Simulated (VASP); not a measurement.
# TaCuN2 (R-3m) in VASP: further runs

TaCuN2 is run at these levels: PBEsol; tasks: single point.

All numbers are computed with VASP 6.6.1; they aren't measurements. Logs are shortened: lines on timing, memory, paths and dates and some standing lists are left out, and cuts for length are marked.

**1. The cell of the first run**

The structure is trigonal, space group R-3m (No. 166). The conventional cell has a = 3.153 Å, b = 3.153 Å, c = 17.251 Å, α = 90.00°, β = 90.00°, γ = 120.00°. Ta (site symmetry -3m) has 6 N at 2.10 Å within 2.8 Å. Cu (site symmetry -3m) has 2 N at 1.83 Å within 2.4 Å. N (site symmetry 3m) has 1 Cu at 1.83 Å and 3 Ta at 2.10 Å within 2.4 Å.

**2. Single point, PBEsol (biaxial strain in the a-b plane: +1.0 %, then relaxed in part)**

INCAR

```
SYSTEM = TaCuN2
PREC = Accurate
ENCUT = 520
EDIFF = 1E-6
ISMEAR = 0
SIGMA = 0.02
LREAL = .FALSE.
LASPH = .TRUE.
NELM = 80
ALGO = Normal
ISIF = 2
LWAVE = .FALSE.
LCHARG = .FALSE.
GGA = PS
NBANDS = 60
```

KPOINTS

```
Automatic mesh
0
G
  12 12 2
  0 0 0
```

POSCAR

```
TaCuN2
1.0
    3.1527601451      0.0000000000      0.0000000000
   -1.5763800725      2.7303703777      0.0000000000
    0.0000000000      0.0000000000     17.2509362337
Ta Cu N
3 3 6
Direct
    0.6666666667      0.3333333333      0.8333333333
    0.3333333333      0.6666666667      0.1666666667
    0.0000000000      0.0000000000      0.5000000000
    0.0000000000      0.0000000000      0.0000000000
    0.6666666667      0.3333333333      0.3333333333
    0.3333333333      0.6666666667      0.6666666667
    0.3333333333      0.6666666667      0.7727536935
    0.0000000000      0.0000000000      0.8939129732
    0.0000000000      0.0000000000      0.1060870268
    0.6666666667      0.3333333333      0.2272463065
    0.6666666667      0.3333333333      0.4394203602
    0.3333333333      0.6666666667      0.5605796398
```

Potentials or basis: VASP PAW PBE potentials, release 64 (Ta_pv, Cu, N).

The run is started by

```
cat potpaw_PBE.64/Ta_pv/POTCAR potpaw_PBE.64/Cu/POTCAR potpaw_PBE.64/N/POTCAR > POTCAR
mpirun -np 1 vasp_std > vasp.out
```

OUTCAR:

```text
SYSTEM = TaCuN2
   PREC = Accurate
   ENCUT = 520
   EDIFF = 1E-6
   ISMEAR = 0
   LREAL = .FALSE.
   LASPH = .TRUE.
   NELM = 80
   ISIF = 2
   GGA = PS

 ion  position               nearest neighbor table
   1  0.667  0.333  0.833-   7 2.10   7 2.10   7 2.10   8 2.10   8 2.10   8 2.10
   2  0.333  0.667  0.167-  10 2.10  10 2.10  10 2.10   9 2.10   9 2.10   9 2.10
   3  0.000  0.000  0.500-  11 2.10  12 2.10  12 2.10  11 2.10  11 2.10  12 2.10
   4  0.000  0.000  0.000-   8 1.83   9 1.83
   5  0.667  0.333  0.333-  10 1.83  11 1.83
   6  0.333  0.667  0.667-   7 1.83  12 1.83
   7  0.333  0.667  0.773-   6 1.83   1 2.10   1 2.10   1 2.10
   8  0.000  0.000  0.894-   4 1.83   1 2.10   1 2.10   1 2.10
   9  0.000  0.000  0.106-   4 1.83   2 2.10   2 2.10   2 2.10
  10  0.667  0.333  0.227-   5 1.83   2 2.10   2 2.10   2 2.10
  11  0.667  0.333  0.439-   5 1.83   3 2.10   3 2.10   3 2.10
  12  0.333  0.667  0.561-   6 1.83   3 2.10   3 2.10   3 2.10

  LATTYP: Found a hexagonal cell.
 ALAT       =     3.1527601451
 C/A-ratio  =     5.4716931957

  Lattice vectors:

 A1 = (   3.1527601451,   0.0000000000,   0.0000000000)
 A2 = (  -1.5763800725,   2.7303703777,   0.0000000000)
 A3 = (   0.0000000000,   0.0000000000,  17.2509362337)

Analysis of symmetry for initial positions (statically):
=====================================================================
 Subroutine PRICEL returns following result:

  LATTYP: Found a trigonal (rhomboedric) cell.
 ALAT       =     6.0315327946
 COS(alpha) =     0.8633855992

  Lattice vectors:

 A1 = (   1.5763800728,  -0.9101234594,  -5.7503120790)
 A2 = (  -1.5763800732,  -0.9101234589,  -5.7503120756)
 A3 = (   0.0000000003,   1.8202469183,  -5.7503120790)

   3 primitive cells build up your supercell.

 Routine SETGRP: Setting up the symmetry group for a
 hexagonal supercell.

 Subroutine GETGRP returns: Found 12 space group operations
 (whereof 12 operations were pure point group operations)
 out of a pool of 24 trial point group operations.

The static configuration has the point symmetry D_3d.

Analysis of symmetry for dynamics (positions and initial velocities):
=====================================================================
 Subroutine PRICEL returns following result:

  LATTYP: Found a trigonal (rhomboedric) cell.
 ALAT       =     6.0315327946
[... 130 lines left out ...]
   TEBEG  =    0.0;   TEEND  =   0.0 temperature during run
   PSTRESS=    0.0 pullay stress
   NELECT =      96.0000    total number of electrons
   NUPDOWN=      -1.0000    fix difference up-down
   EMIN   =  10.00;   EMAX   =-10.00  energy-range for DOS
   EFERMI =   0.00;   METHOD = LEGACY
   ISMEAR =     0;   SIGMA  =   0.02  broadening in eV -4-tet -1-fermi 0-gaus
   EFERMI_NEDOS =   21; number of points for ismear=-14 and -15
   IALGO  =     38    algorithm
   IMIX   =      4    mixing-type and parameters
     AMIX     =   0.40;   BMIX     =  1.00
     AMIX_MAG =   1.60;   BMIX_MAG =  1.00
  volume/ion in A,a.u.               =      12.37        83.51
  Fermi-wavevector in a.u.,A,eV,Ry     =   1.415544  2.674991 27.262894  2.003766
  Thomas-Fermi vector in A             =   2.536972
   LORBIT       =      0    0 simple, 1 ext, 2 COOP (PROOUT), +10 PAW based schemes
   GGA     = PS    functional components
   LHFCALC =     F    Hartree Fock is set to
   AEXX    =    0.0000 exact exchange contribution
   IVDW    =     0    specifies the selected vdW correction
   LEPSILON=     F    determine dielectric tensor
   LRPA    =     F    only Hartree local field effects (RPA)
 non-spin polarized calculation
 Gauss-broadening in eV      SIGMA  =   0.02
  energy-cutoff  :      520.00
  volume of cell :      148.50
 maximum number of plane-waves:      4024
 NGX is ok and might be reduce to    24
   NGX = 11   NGY = 11   NGZ = 65

 number of electron      95.9999977 magnetization

 Free energy of the ion-electron system (eV)
  ---------------------------------------------------
  ext. energy  EPLUGINS =         0.00000000
  ---------------------------------------------------
  free energy    TOTEN  =      -109.42598879 eV

  energy without entropy =     -109.42598879  energy(sigma->0) =     -109.42598879

 E-fermi :   5.1903     XC(G=0): -11.7535

 val. band max:        5.0708642856   @ k =   0.0000   0.0000   0.5000
 cond. band min:       5.5024742380   @ k =   0.5000   0.0000   0.5000
 fundamental gap:      0.4316099524
 Fermi energy:         5.1902750804

 k-point     1 :       0.0000    0.0000    0.0000
  band No.  band energies     occupation
      1     -30.4047      2.00000
      2     -30.4047      2.00000
      3     -30.4044      2.00000
      4     -30.0896      2.00000
      5     -30.0896      2.00000
      6     -30.0896      2.00000
[... 1501 lines left out ...]
     59       9.0151      0.00000
     60       9.3325      0.00000

 [... further k-points ...]

------------------------ aborting loop because EDIFF is reached ----------------------------------------

  FORCE on cell =-STRESS in cart. coord.  units (eV):
  Direction    XX          YY          ZZ          XY          YZ          ZX
  --------------------------------------------------------------------------------------
  -------------------------------------------------------------------------------------
  Total       -3.1035225     -3.1035225      0.9936996     -0.0000000      0.0000000      0.0000000
  in kB      -33.4842300    -33.4842300     10.7211288     -0.0000000      0.0000000      0.0000000
  external PRESSURE =     -18.7491104 kB  Pullay stress =       0.0000000 kB

 VOLUME and BASIS-vectors are now :
 -----------------------------------------------------------------------------
  energy-cutoff  :      520.00
  volume of cell :      148.50
      direct lattice vectors                 reciprocal lattice vectors
     3.152760145  0.000000000  0.000000000     0.317182391  0.183125339  0.000000000
    -1.576380072  2.730370378  0.000000000     0.000000000  0.366250677  0.000000000
     0.000000000  0.000000000 17.250936234     0.000000000  0.000000000  0.057967868

 POSITION                                       TOTAL-FORCE (eV/Angst)
 -----------------------------------------------------------------------------------
      1.57638      0.91012     14.37578         0.000000     -0.000000      0.000000
     -0.00000      1.82025      2.87516         0.000000     -0.000000      0.000000
      0.00000      0.00000      8.62547         0.000000     -0.000000      0.000000
      0.00000      0.00000      0.00000         0.000000     -0.000000      0.000000
      1.57638      0.91012      5.75031         0.000000     -0.000000      0.000000
     -0.00000      1.82025     11.50062         0.000000     -0.000000      0.000000
     -0.00000      1.82025     13.33072        -0.000000     -0.000000     -0.008518
      0.00000      0.00000     15.42084        -0.000000      0.000000      0.008518
      0.00000      0.00000      1.83010         0.000000     -0.000000     -0.008518
      1.57638      0.91012      3.92021         0.000000      0.000000      0.008518
      1.57638      0.91012      7.58041         0.000000     -0.000000     -0.008518
     -0.00000      1.82025      9.67052        -0.000000      0.000000      0.008518
 -----------------------------------------------------------------------------------
    total drift:                                0.000000      0.000000      0.000000

  FREE ENERGIE OF THE ION-ELECTRON SYSTEM (eV)
  ---------------------------------------------------
  free  energy   TOTEN  =      -109.4259887922 eV

  energy  without entropy=     -109.4259887922  energy(sigma->0) =     -109.42598879
```

OSZICAR:

```text
N       E                     dE             d eps       ncg     rms          rms(c)
DAV:   1     0.116770227884E+04    0.11677E+04   -0.45383E+04  4640   0.202E+03
DAV:   2     0.728524746382E+02   -0.10948E+04   -0.10330E+04  4784   0.545E+02
DAV:   3    -0.115666110959E+03   -0.18852E+03   -0.17601E+03  6208   0.221E+02
DAV:   4    -0.133572653908E+03   -0.17907E+02   -0.17290E+02  7272   0.709E+01
DAV:   5    -0.134025029935E+03   -0.45238E+00   -0.44482E+00  7376   0.136E+01    0.556E+01
DAV:   6    -0.123704996134E+03    0.10320E+02   -0.24337E+02  6328   0.183E+02    0.295E+01
DAV:   7    -0.108663870679E+03    0.15041E+02   -0.85218E+01  6428   0.146E+02    0.147E+01
DAV:   8    -0.109647369874E+03   -0.98350E+00   -0.17208E+01  6860   0.169E+01    0.566E+00
DAV:   9    -0.109463265678E+03    0.18410E+00   -0.11154E+00  7356   0.665E+00    0.165E+00
DAV:  10    -0.109428410507E+03    0.34855E-01   -0.29876E-01  6812   0.100E+01    0.767E-01
DAV:  11    -0.109430985899E+03   -0.25754E-02   -0.12299E-01  7344   0.667E+00    0.539E-01
DAV:  12    -0.109425881443E+03    0.51045E-02   -0.24258E-02  6112   0.329E+00    0.972E-02
DAV:  13    -0.109426004627E+03   -0.12318E-03   -0.35123E-03  7220   0.681E-01    0.573E-02
DAV:  14    -0.109425994002E+03    0.10625E-04   -0.40291E-04  6540   0.919E-02    0.226E-02
DAV:  15    -0.109425989865E+03    0.41365E-05   -0.43680E-05  7192   0.116E-01    0.952E-03
DAV:  16    -0.109425988618E+03    0.12479E-05   -0.65989E-06  4908   0.360E-02    0.335E-03
DAV:  17    -0.109425988792E+03   -0.17463E-06   -0.16816E-06  2680   0.148E-02
   1 F= -.10942599E+03 E0= -.10942599E+03  d E =-.258605E-19
```

stdout:

```text
POSCAR found type information on POSCAR TaCuN
 POSCAR found :  3 types and      12 ions
 scaLAPACK will be used
 -----------------------------------------------------------------------------
|                                                                             |
|                                                                             |
|     You enforced a specific xc type in the INCAR file but a different       |
|     I HOPE YOU KNOW WHAT YOU ARE DOING!                                     |
|                                                                             |
 -----------------------------------------------------------------------------

 LDA part: xc-table for (Slater+PW92), standard interpolation
 POSCAR, INCAR and KPOINTS ok, starting setup
 FFT: planning ... GRIDC
 FFT: planning ... GRID_SOFT
 FFT: planning ... GRID
 WAVECAR not read
 entering main loop
```

Run time: 7.8 min. Hardware: 1 thread of Intel Xeon Platinum 8488C (Sapphire Rapids), shared host; peak memory 0.43 GiB.

Results:

```
Free energy            : -109.4260 eV
Pressure               : -1.9 GPa
Largest force          : 0.009 eV/Å
Band gap on the k mesh : 0.43 eV
```

Forces in eV/Å, atoms in the order of the input:
```
Ta   0.000  0.000  0.000
Ta   0.000  0.000  0.000
Ta   0.000  0.000  0.000
Cu   0.000  0.000  0.000
Cu   0.000  0.000  0.000
Cu   0.000  0.000  0.000
N    0.000  0.000 -0.009
N    0.000  0.000  0.009
N    0.000  0.000 -0.009
N    0.000  0.000  0.009
N    0.000  0.000 -0.009
N    0.000  0.000  0.009
```

Caveat: the cell differs from its parent crystal (biaxial strain in the a-b plane: +1.0 %, then relaxed in part); the PAW data sets were made with another functional, which shifts forces and pressure a little; spin-orbit coupling is left out, which moves the levels of the heavy elements.

**3. Single point, PBEsol**

INCAR

```
PREC = Accurate
ENCUT = 520
EDIFF = 1E-6
ISMEAR = 0
SIGMA = 0.02
LREAL = F
LASPH = T
NELM = 100
ALGO = Normal
ISIF = 2
LWAVE = F
LCHARG = F
GGA = PS
NBANDS = 60
```

KPOINTS

```
regular mesh
0
Gamma
  12 12 2
```

POSCAR is that of step 2.

Potentials or basis: VASP PAW PBE potentials, release 64 (Ta_pv, Cu, N).

The run is started by

```
cat potpaw_PBE.64/Ta_pv/POTCAR potpaw_PBE.64/Cu/POTCAR potpaw_PBE.64/N/POTCAR > POTCAR
mpirun -np 1 vasp_std > vasp.out
```

It took 6 min on 1 thread of Intel Xeon Platinum 8488C (Sapphire Rapids), shared host; peak memory 0.43 GiB.

The run converged. Its results:

* Free energy: -109.4260 eV
* Pressure: -1.9 GPa
* Largest force: 0.009 eV/Å
* Band gap on the k mesh: 0.43 eV

Forces on the atoms (eV/Å):
```
Ta   0.000  0.000  0.000
Ta   0.000  0.000  0.000
Ta   0.000  0.000  0.000
Cu   0.000  0.000  0.000
Cu   0.000  0.000  0.000
Cu   0.000  0.000  0.000
N    0.000  0.000 -0.009
N    0.000  0.000  0.009
N    0.000  0.000 -0.009
N    0.000  0.000  0.009
N    0.000  0.000 -0.009
N    0.000  0.000  0.009
```

Stress tensor (GPa, compression positive):
```
-3.35  0.00  0.00
 0.00 -3.35  0.00
 0.00  0.00  1.07
```

Levels at points of the mesh, in eV from the valence-band top:
| k point | band 44 | band 45 | band 46 | band 47 | band 48 | band 49 | band 50 | band 51 | band 52 | band 53 |
| --- | --- | --- | --- | --- | --- | --- | --- | --- | --- | --- |
| (0.00, 0.00, 0.00) | -1.08 | -0.21 | -0.21 | -0.21 | -0.21 | 1.11 | 1.11 | 1.11 | 1.11 | 1.16 |
| (0.50, 0.00, 0.00) | -0.95 | -0.82 | -0.82 | -0.70 | -0.70 | 0.68 | 0.68 | 1.22 | 3.02 | 3.02 |
| (0.00, 0.00, 0.50) | -0.70 | -0.70 | -0.70 | 0.00 | 0.00 | 1.09 | 1.09 | 1.15 | 1.15 | 1.15 |
| (0.50, 0.00, 0.50) | -1.04 | -0.92 | -0.92 | -0.65 | -0.41 | 0.43 | 1.05 | 1.05 | 3.00 | 3.06 |

Caveat: the PAW data sets were made with another functional, which shifts forces and pressure a little; spin-orbit coupling is left out, which moves the levels of the heavy elements.

**4. Single point, PBEsol**

INCAR

```
SYSTEM = TaCuN2
ALGO     = Normal         ! electronic algorithm
EDIFF    = 1E-7           ! SCF threshold, eV
ENCUT    = 520            ! plane-wave cutoff, eV
GGA      = PS             ! functional
ISIF     = 2              ! what is computed and relaxed
ISMEAR   = 0              ! smearing method
LASPH    = .TRUE.         ! aspherical terms in the spheres
LCHARG   = .FALSE.        ! write CHGCAR
LREAL    = .FALSE.        ! projectors in reciprocal space
LWAVE    = .FALSE.        ! write WAVECAR
NBANDS   = 24             ! bands
NELM     = 80             ! most SCF steps
PREC     = Accurate       ! precision mode
SIGMA    = 0.02           ! smearing width, eV
```

KPOINTS

```
k-points
0
G
  12 12 12
  0 0 0
```

POSCAR

```
TaCuN2
1.0
    1.5607723490      0.9011123359      5.7808429220
   -1.5607723490      0.9011123359      5.7808429220
    0.0000000000     -1.8022246717      5.7808429220
Ta Cu N
1 1 2
Direct
    0.5000000000      0.5000000000      0.5000000000
    0.0000000000      0.0000000000      0.0000000000
    0.1055680833      0.1055680833      0.1055680833
    0.8944319167      0.8944319167      0.8944319167
```

The run is started by

```
cat potpaw_PBE.64/Ta_pv/POTCAR potpaw_PBE.64/Cu/POTCAR potpaw_PBE.64/N/POTCAR > POTCAR
mpirun -np 1 vasp_std > vasp.out
```

Wall time 27 min (1 thread of Intel Xeon Platinum 8259CL at 2.50GHz (Skylake/Cascade Lake), shared host); peak memory 0.48 GiB.

It converged, with:

- Free energy: -36.4856 eV
- Pressure: 0.7 GPa
- Largest force: 0.014 eV/Å
- Band gap on the k mesh: 0.37 eV (least direct gap 0.77 eV)

Forces in eV/Å, atoms in the order of the input:
```
Ta   0.000  0.000  0.000
Cu   0.000  0.000  0.000
N    0.000  0.000 -0.014
N    0.000  0.000  0.014
```

Stress tensor (GPa, compression positive):
```
0.55 0.00 0.00
0.00 0.55 0.00
0.00 0.00 1.11
```

Levels at points of the mesh, in eV from the valence-band top:
| k point | band 13 | band 14 | band 15 | band 16 | band 17 | band 18 | band 19 | band 20 |
| --- | --- | --- | --- | --- | --- | --- | --- | --- |
| (0.00, 0.00, 0.00) | -1.88 | -1.88 | -1.05 | -1.05 | 1.22 | 1.22 | 1.49 | 4.37 |
| (0.50, 0.00, 0.00) | -1.55 | -1.07 | -0.63 | -0.40 | 0.37 | 3.20 | 3.46 | 3.82 |
| (0.50, 0.50, 0.00) | -2.06 | -1.67 | -1.55 | -0.96 | 1.18 | 3.27 | 3.37 | 3.47 |
| (0.50, 0.50, 0.50) | -2.04 | -2.04 | 0.00 | 0.00 | 1.15 | 1.15 | 2.92 | 4.71 |

Caveat: the PAW data sets were made with another functional, which shifts forces and pressure a little; spin-orbit coupling is left out, which moves the levels of the heavy elements. A k mesh can miss the band edges.
